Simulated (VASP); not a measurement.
# Li (P6_3/mmc) in VASP: notebook

The runs below take Li through single point, relaxation of cell and atoms, with LDA.

All numbers are computed with VASP 6.6.1; they aren't measurements. Logs are shortened: lines on timing, memory, paths and dates and some standing lists are left out, and cuts for length are marked.

### Step 1. The cell of the first run

Symmetry: P6_3/mmc, No. 194, hexagonal system. The conventional cell has a = 2.987 Å, b = 2.987 Å, c = 9.809 Å, α = 90.00°, β = 90.00°, γ = 120.00°. Li (site symmetry -3m) has 12 Li at 2.99 to 3.00 Å within 3.9 Å. Within 3.9 Å of Li (site symmetry -6m2) lie 12 Li at 2.99 to 3.00 Å.

This isn't the form of Li at room conditions, which is bcc.

### Step 2. Single point, LDA

The input, INCAR:

```
PREC = Accurate
ENCUT = 520
EDIFF = 1E-6
ISMEAR = 0
SIGMA = 0.1
LREAL = False
LASPH = True
NELM = 80
ALGO = Fast
ISIF = 2
LWAVE = False
LCHARG = False
GGA = CA
NBANDS = 14
```

The input, KPOINTS:

```
regular mesh
0
Gamma
  15 15 4
```

The input, POSCAR:

```
Li
1.0
    2.9871527843      0.0000000000      0.0000000000
   -1.4935763922      2.5869501962      0.0000000000
    0.0000000000      0.0000000000      9.8093019507
Li
4
Direct
    0.0000000000      0.0000000000      0.0000000000
    0.3333333333      0.6666666667      0.2500000000
    0.0000000000      0.0000000000      0.5000000000
    0.6666666667      0.3333333333      0.7500000000
```

Potentials or basis: VASP PAW LDA potentials, release 64 (Li_sv).

Command:

```
> cat potpaw_LDA.64/Li_sv/POTCAR > POTCAR
> mpirun -np 1 vasp_std > vasp.out
```

OUTCAR:

```text
PREC = Accurate
   ENCUT = 520
   EDIFF = 1E-6
   ISMEAR = 0
   LREAL = False
   LASPH = True
   NELM = 80
   ISIF = 2
   GGA = CA

 ion  position               nearest neighbor table
   1  0.000  0.000  0.000-
   2  0.333  0.667  0.250-
   3  0.000  0.000  0.500-
   4  0.667  0.333  0.750-

  LATTYP: Found a hexagonal cell.
 ALAT       =     2.9871527843
 C/A-ratio  =     3.2838300077

  Lattice vectors:

 A1 = (   2.9871527843,   0.0000000000,   0.0000000000)
 A2 = (  -1.4935763922,   2.5869501962,   0.0000000000)
 A3 = (   0.0000000000,   0.0000000000,   9.8093019507)

Analysis of symmetry for initial positions (statically):
=====================================================================
 Subroutine PRICEL returns:
 Original cell was already a primitive cell.

 Routine SETGRP: Setting up the symmetry group for a
 hexagonal supercell.

 Subroutine GETGRP returns: Found 24 space group operations
 (whereof 12 operations were pure point group operations)
 out of a pool of 24 trial point group operations.

The static configuration has the point symmetry D_3d.
 The point group associated with its full space group is D_6h.

Analysis of symmetry for dynamics (positions and initial velocities):
=====================================================================
 Subroutine PRICEL returns:
 Original cell was already a primitive cell.

 Routine SETGRP: Setting up the symmetry group for a
 hexagonal supercell.

 Subroutine GETGRP returns: Found 24 space group operations
 (whereof 12 operations were pure point group operations)
 out of a pool of 24 trial point group operations.

The dynamic configuration has the point symmetry D_3d.
 The point group associated with its full space group is D_6h.

 Subroutine INISYM returns: Found 24 space group operations
 (whereof 12 operations are pure point group operations),
 and found     1 'primitive' translations

----------------------------------------------------------------------------------------

                                     Primitive cell

  volume of cell :      75.8025

  direct lattice vectors                    reciprocal lattice vectors
     2.987152784  0.000000000  0.000000000     0.334766941  0.193277784  0.000000000
    -1.493576392  2.586950196  0.000000000     0.000000000  0.386555567  0.000000000
     0.000000000  0.000000000  9.809301951     0.000000000  0.000000000  0.101944053

  length of vectors
     2.987152784  2.987152784  9.809301951     0.386555567  0.386555567  0.101944053

  position of ions in fractional coordinates (direct lattice)
     0.000000000  0.000000000  0.000000000
     0.333333333  0.666666667  0.250000000
     0.000000000  0.000000000  0.500000000
     0.666666667  0.333333333  0.750000000

  ion indices of the primitive-cell ions
   primitive index   ion index
                 1           1
                 2           2
                 3           3
                 4           4

----------------------------------------------------------------------------------------

 KPOINTS: regular mesh

Automatic generation of k-mesh.
 Grid dimensions read from file:
 generate k-points for:   15   15    4

 Generating k-lattice:

  Cartesian coordinates                     Fractional coordinates (reciprocal lattice)
     0.022317796  0.012885186  0.000000000     0.066666667  0.000000000  0.000000000
     0.000000000  0.025770371  0.000000000     0.000000000  0.066666667  0.000000000
     0.000000000  0.000000000  0.025486013     0.000000000  0.000000000  0.250000000

  Length of vectors
     0.025770371  0.025770371  0.025486013

  Shift w.r.t. Gamma in fractional coordinates (k-lattice)
     0.000000000  0.000000000  0.000000000

 Subroutine IBZKPT returns following result:
 ===========================================

 Found     81 irreducible k-points:

 Following reciprocal coordinates:
            Coordinates               Weight
  0.000000  0.000000  0.000000      1.000000
  0.066667  0.000000  0.000000      6.000000
  0.133333  0.000000  0.000000      6.000000
  0.200000  0.000000  0.000000      6.000000
  0.266667  0.000000  0.000000      6.000000
  0.333333  0.000000  0.000000      6.000000
[... 16 lines left out ...]
  0.333333  0.200000  0.000000     12.000000
  0.400000  0.200000  0.000000      6.000000
 [... further k-points ...]
   k-points           NKPTS =     81   k-points in BZ     NKDIM =     81   number of bands    NBANDS=     14
   number of dos      NEDOS =    301   number of ions     NIONS =      4
   total plane-waves  NPLWV =  46080
   dimension x,y,z NGX =    24 NGY =   24 NGZ =   80
   dimension x,y,z NGXF=    48 NGYF=   48 NGZF=  160
   ions per type =               4
   NGX,Y,Z   is equivalent  to a cutoff of  13.36, 13.36, 13.56 a.u.
   NGXF,Y,Z  is equivalent  to a cutoff of  26.71, 26.71, 27.12 a.u.
 SYSTEM =  unknown system
   PREC   = accura    normal or accurate (medium, high low for compatibility)
   ISTART =      0    job   : 0-new  1-cont  2-samecut
   ICHARG =      2    charge: 1-file 2-atom 10-const
   ISPIN  =      1    spin polarized calculation?
   LNONCOLLINEAR =      F non collinear calculations
   LSORBIT =      F    spin-orbit coupling
   LASPH  =      T    aspherical Exc in radial PAW
   ENCUT  =  520.0 eV  38.22 Ry    6.18 a.u.   5.55  5.55 18.24*2*pi/ulx,y,z
   NELM   =     80;   NELMIN=  2; NELMDL= -5     # of ELM steps
   EDIFF  = 0.1E-05   stopping-criterion for ELM
   LREAL  =      F    real-space projection
   EDIFFG = 0.1E-04   stopping-criterion for IOM
   NSW    =      0    number of steps for IOM
   IBRION =     -1    ionic relax: 0-MD 1-quasi-New 2-CG
   NFREE  =      0    steps in history (QN), initial steepest desc. (CG)
   ISIF   =      2    stress and relaxation
   ISYM   =      2    0-nonsym 1-usesym 2-fastsym
   POTIM  = 0.5000    time-step for ionic-motion
   TEBEG  =    0.0;   TEEND  =   0.0 temperature during run
   PSTRESS=    0.0 pullay stress
   NELECT =      12.0000    total number of electrons
   NUPDOWN=      -1.0000    fix difference up-down
   EMIN   =  10.00;   EMAX   =-10.00  energy-range for DOS
   EFERMI =   0.00;   METHOD = LEGACY
   ISMEAR =     0;   SIGMA  =   0.10  broadening in eV -4-tet -1-fermi 0-gaus
   EFERMI_NEDOS =   21; number of points for ismear=-14 and -15
   IALGO  =     68    algorithm
   IMIX   =      4    mixing-type and parameters
     AMIX     =   0.40;   BMIX     =  1.00
     AMIX_MAG =   1.60;   BMIX_MAG =  1.00
  volume/ion in A,a.u.               =      18.95       127.89
  Fermi-wavevector in a.u.,A,eV,Ry     =   0.885606  1.673553 10.671030  0.784299
  Thomas-Fermi vector in A             =   2.006662
   LORBIT       =      0    0 simple, 1 ext, 2 COOP (PROOUT), +10 PAW based schemes
   GGA     = CA    functional components
   LHFCALC =     F    Hartree Fock is set to
   AEXX    =    0.0000 exact exchange contribution
   IVDW    =     0    specifies the selected vdW correction
   LEPSILON=     F    determine dielectric tensor
   LRPA    =     F    only Hartree local field effects (RPA)
 non-spin polarized calculation
 RMM-DIIS sequential band-by-band and
 Gauss-broadening in eV      SIGMA  =   0.10
  energy-cutoff  :      520.00
  volume of cell :       75.80
 maximum number of plane-waves:      2089
 NGX is ok and might be reduce to    24
   NGX = 11   NGY = 11   NGZ = 37

 number of electron      12.0000011 magnetization

 Free energy of the ion-electron system (eV)
  ---------------------------------------------------
  ext. energy  EPLUGINS =         0.00000000
  ---------------------------------------------------
  free energy    TOTEN  =        -8.18893218 eV

  energy without entropy =       -8.17836243  energy(sigma->0) =       -8.18364731

 E-fermi :   0.8027     XC(G=0):  -7.3160

 val. band max:        0.8001122718   @ k =   0.4000   0.1333   0.0000
 cond. band min:       0.8053123979   @ k =   0.0667   0.0000   0.0000
 fundamental gap:      0.0052001260
 Fermi energy:         0.8027409622

 k-point     1 :       0.0000    0.0000    0.0000
  band No.  band energies     occupation
      1     -44.7259      2.00000
      2     -44.7133      2.00000
      3     -44.7126      2.00000
      4     -44.7000      2.00000
      5      -2.7806      2.00000
      6      -1.6714      2.00000
      7      -1.6708      2.00000
      8       0.7075      1.82177
      9       3.9447      0.00000
     10       9.0256      0.00000
     11       9.0303      0.00000
     12      13.7770      0.00000
     13      13.7771      0.00000
     14      14.3834      0.00000

 k-point     2 :       0.0667    0.0000    0.0000
  band No.  band energies     occupation
      1     -44.7248      2.00000
      2     -44.7125      2.00000
      3     -44.7118      2.00000
      4     -44.6995      2.00000
      5      -2.7094      2.00000
      6      -1.5972      2.00000
      7      -1.5966      2.00000
      8       0.8053      0.97099
      9       3.9652      0.00000
     10       9.0545      0.00000
     11       9.0633      0.00000
     12      12.9740      0.00000
     13      13.1724      0.00000
     14      14.1257      0.00000

 k-point     3 :       0.1333    0.0000    0.0000
  band No.  band energies     occupation
      1     -44.7219      2.00000
      2     -44.7103      2.00000
      3     -44.7096      2.00000
      4     -44.6981      2.00000
      5      -2.4956      2.00000
      6      -1.3758      2.00000
      7      -1.3748      2.00000
      8       1.0983      0.00003
      9       4.0226      0.00000
     10       9.0934      0.00000
     11       9.1375      0.00000
     12      11.4972      0.00000
     13      12.2931      0.00000
     14      12.6254      0.00000

 k-point     4 :       0.2000    0.0000    0.0000
  band No.  band energies     occupation
      1     -44.7174      2.00000
      2     -44.7071      2.00000
      3     -44.7064      2.00000
      4     -44.6961      2.00000
      5      -2.1389      2.00000
      6      -1.0094      2.00000
      7      -1.0082      2.00000
      8       1.5855      0.00000
      9       4.0912      0.00000
     10       8.7643      0.00000
     11       9.0774      0.00000
     12      10.3637      0.00000
     13      10.7503      0.00000
     14      11.2075      0.00000

 k-point     5 :       0.2667    0.0000    0.0000
  band No.  band energies     occupation
      1     -44.7122      2.00000
      2     -44.7035      2.00000
      3     -44.7028      2.00000
      4     -44.6940      2.00000
      5      -1.6397      2.00000
      6      -0.5052      2.00000
      7      -0.5032      2.00000
      8       2.2645      0.00000
      9       4.0831      0.00000
     10       7.6242      0.00000
     11       8.2609      0.00000
[... 276 lines left out ...]
 k-point    22 :       0.2667    0.2000    0.0000
  band No.  band energies     occupation
      1     -44.7013      2.00000
      2     -44.6965      2.00000
      3     -44.6959      2.00000
      4     -44.6911      2.00000
      5      -0.1238      2.00000
      6       0.9667      0.02042
      7       0.9815      0.01145
      8       4.0182      0.00000
      9       4.2412      0.00000
     10       5.4846      0.00000
     11       6.1606      0.00000
     12       6.1658      0.00000
     13       7.0739      0.00000
     14       8.4675      0.00000

 k-point    23 :       0.3333    0.2000    0.0000
  band No.  band energies     occupation
      1     -44.6979      2.00000
      2     -44.6948      2.00000
      3     -44.6941      2.00000
      4     -44.6910      2.00000
      5       0.7120      1.80049
      6       1.6604      0.00000
      7       1.7148      0.00000
      8       3.1662      0.00000
      9       4.7163      0.00000
     10       4.9418      0.00000
     11       5.4304      0.00000
     12       5.6614      0.00000
     13       6.5638      0.00000
     14       8.3109      0.00000

 k-point    24 :       0.4000    0.2000    0.0000
  band No.  band energies     occupation
      1     -44.6965      2.00000
      2     -44.6942      2.00000
      3     -44.6935      2.00000
      4     -44.6912      2.00000
      5       1.3649      0.00000
      6       1.8875      0.00000
      7       2.1339      0.00000
      8       2.6087      0.00000
      9       4.2725      0.00000
     10       4.4115      0.00000
     11       5.4932      0.00000
     12       6.3344      0.00000
     13       6.5380      0.00000
     14       7.2820      0.00000

 [... further k-points ...]

------------------------ aborting loop because EDIFF is reached ----------------------------------------

  FORCE on cell =-STRESS in cart. coord.  units (eV):
  Direction    XX          YY          ZZ          XY          YZ          ZX
  --------------------------------------------------------------------------------------
  -------------------------------------------------------------------------------------
  Total       -0.0441622     -0.0441622     -0.0394265      0.0000000     -0.0000000      0.0000000
  in kB       -0.9334216     -0.9334216     -0.8333269      0.0000000     -0.0000000      0.0000000
  external PRESSURE =      -0.9000567 kB  Pullay stress =       0.0000000 kB

 VOLUME and BASIS-vectors are now :
 -----------------------------------------------------------------------------
  energy-cutoff  :      520.00
  volume of cell :       75.80
      direct lattice vectors                 reciprocal lattice vectors
     2.987152784  0.000000000  0.000000000     0.334766941  0.193277784  0.000000000
    -1.493576392  2.586950196  0.000000000     0.000000000  0.386555567  0.000000000
     0.000000000  0.000000000  9.809301951     0.000000000  0.000000000  0.101944053

 POSITION                                       TOTAL-FORCE (eV/Angst)
 -----------------------------------------------------------------------------------
      0.00000      0.00000      0.00000        -0.000000      0.000000      0.000000
     -0.00000      1.72463      2.45233         0.000000     -0.000000     -0.000000
      0.00000      0.00000      4.90465        -0.000000      0.000000      0.000000
      1.49358      0.86232      7.35698        -0.000000      0.000000      0.000000
 -----------------------------------------------------------------------------------
    total drift:                               -0.000000      0.000000     -0.000000

  FREE ENERGIE OF THE ION-ELECTRON SYSTEM (eV)
  ---------------------------------------------------
  free  energy   TOTEN  =        -8.1889321840 eV

  energy  without entropy=       -8.1783624302  energy(sigma->0) =       -8.18364731
```

Wall time 63 s (1 thread of Intel Xeon Platinum 8488C (Sapphire Rapids), shared host); peak memory 0.19 GiB.

Results:

```yaml
Free_energy: -8.1889 eV
Band_gap_on_the_k_mesh: zero (bands 6 and 7 overlap by 4.09 eV)
```

Caveat: the cutoff is under 1.25 times the usual one of these potentials, so pressure, stress and relaxed cells hold a basis-set (Pulay) error.

### Step 3. Relaxation of cell and atoms, LDA

This run uses another cell than the first one, of 20.37 Å³/atom.

The input, INCAR:

```
ALGO = Normal
EDIFF = 1E-6
EDIFFG = -0.005
ENCUT = 600
GGA = CA
IBRION = 2
ISIF = 3
ISMEAR = 0
LASPH = T
LCHARG = F
LREAL = F
LWAVE = F
NELM = 60
NSW = 100
PREC = Accurate
SIGMA = 0.1
```

The input, KPOINTS:

```
k-points
0
Gamma
  15 15 4
```

The input, POSCAR:

```
Li
1.0
    3.0343856800      0.0000000000      0.0000000000
   -1.5171928400      2.6278550800      0.0000000000
    0.0000000000      0.0000000000     10.2162076700
Li
4
Direct
    0.0000000000      0.0000000000      0.0000000000
    0.3333333300      0.6666666700      0.2500000000
    0.0000000000      0.0000000000      0.5000000000
    0.6666666700      0.3333333300      0.7500000000
```

Potentials or basis: VASP PAW LDA potentials, release 64 (Li_sv).

Command:

```
> cat potpaw_LDA.64/Li_sv/POTCAR > POTCAR
> mpirun -np 1 vasp_std > vasp.out
```

Run time: 2.1 min. Hardware: 1 thread of Intel Xeon Platinum 8488C (Sapphire Rapids), shared host; peak memory 0.2 GiB.

Results (log left out):

| Item | Value |
| --- | --- |
| Free energy | -8.1948 eV |
| Relaxed volume | 18.71 Å³/atom |
| Relaxed cell | a = 2.974 Å, b = 2.974 Å, c = 9.769 Å, α = 90.00°, β = 90.00°, γ = 120.00° |
| Space group after relaxing (to 0.1 Å) | P6_3/mmc (No. 194) |
| Energy gained by relaxing | 6.7 meV/atom |
| Ionic steps | 7 |
| Pressure after relaxing | 0.0 GPa |
| Band gap on the k mesh | zero (bands 6 and 7 overlap by 4.12 eV) |

The path:
| step | energy change (eV) | largest force (eV/Å) | pressure (GPa) | volume (Å³) |
| --- | --- | --- | --- | --- |
| 1 | 0.0000 | 0.0000 | -1.09 | 81.46 |
| 2 | -0.0107 | 0.0000 | -0.86 | 79.84 |
| 3 | -0.0256 | 0.0000 | -0.22 | 75.91 |
| 4 | -0.0266 | 0.0000 | 0.06 | 74.55 |
| 5 | -0.0266 | 0.0000 | 0.02 | 74.68 |
| 6 | -0.0268 | 0.0000 | 0.02 | 74.72 |
| 7 | -0.0269 | 0.0000 | 0.00 | 74.82 |

Final structure:
```cif
data_structure
_symmetry_space_group_name_H-M 'P 1'
_symmetry_Int_Tables_number 1
_cell_length_a 2.9739
_cell_length_b 2.9739
_cell_length_c 9.7691
_cell_angle_alpha 90.000
_cell_angle_beta 90.000
_cell_angle_gamma 120.000
_cell_volume 74.82
loop_
_atom_site_label
_atom_site_type_symbol
_atom_site_fract_x
_atom_site_fract_y
_atom_site_fract_z
_atom_site_occupancy
Li1 Li 0.00000 0.00000 0.00000 1
Li2 Li 0.33333 0.66667 0.25000 1
Li3 Li 0.00000 0.00000 0.50000 1
Li4 Li 0.66667 0.33333 0.75000 1
```

Levels at points of the mesh, in eV from the Fermi level:
| k point | band 2 | band 3 | band 4 | band 5 | band 6 | band 7 | band 8 | band 9 | band 10 |
| --- | --- | --- | --- | --- | --- | --- | --- | --- | --- |
| (0.00, 0.00, 0.00) | -45.49 | -45.49 | -45.47 | -3.60 | -2.49 | -2.49 | -0.10 | 3.18 | 8.30 |
| (0.00, 0.00, 0.50) | -45.50 | -45.48 | -45.48 | -3.32 | -3.32 | -1.16 | -1.16 | 4.94 | 4.94 |

Caveat: the cutoff is under 1.25 times the usual one of these potentials, so pressure, stress and relaxed cells hold a basis-set (Pulay) error.
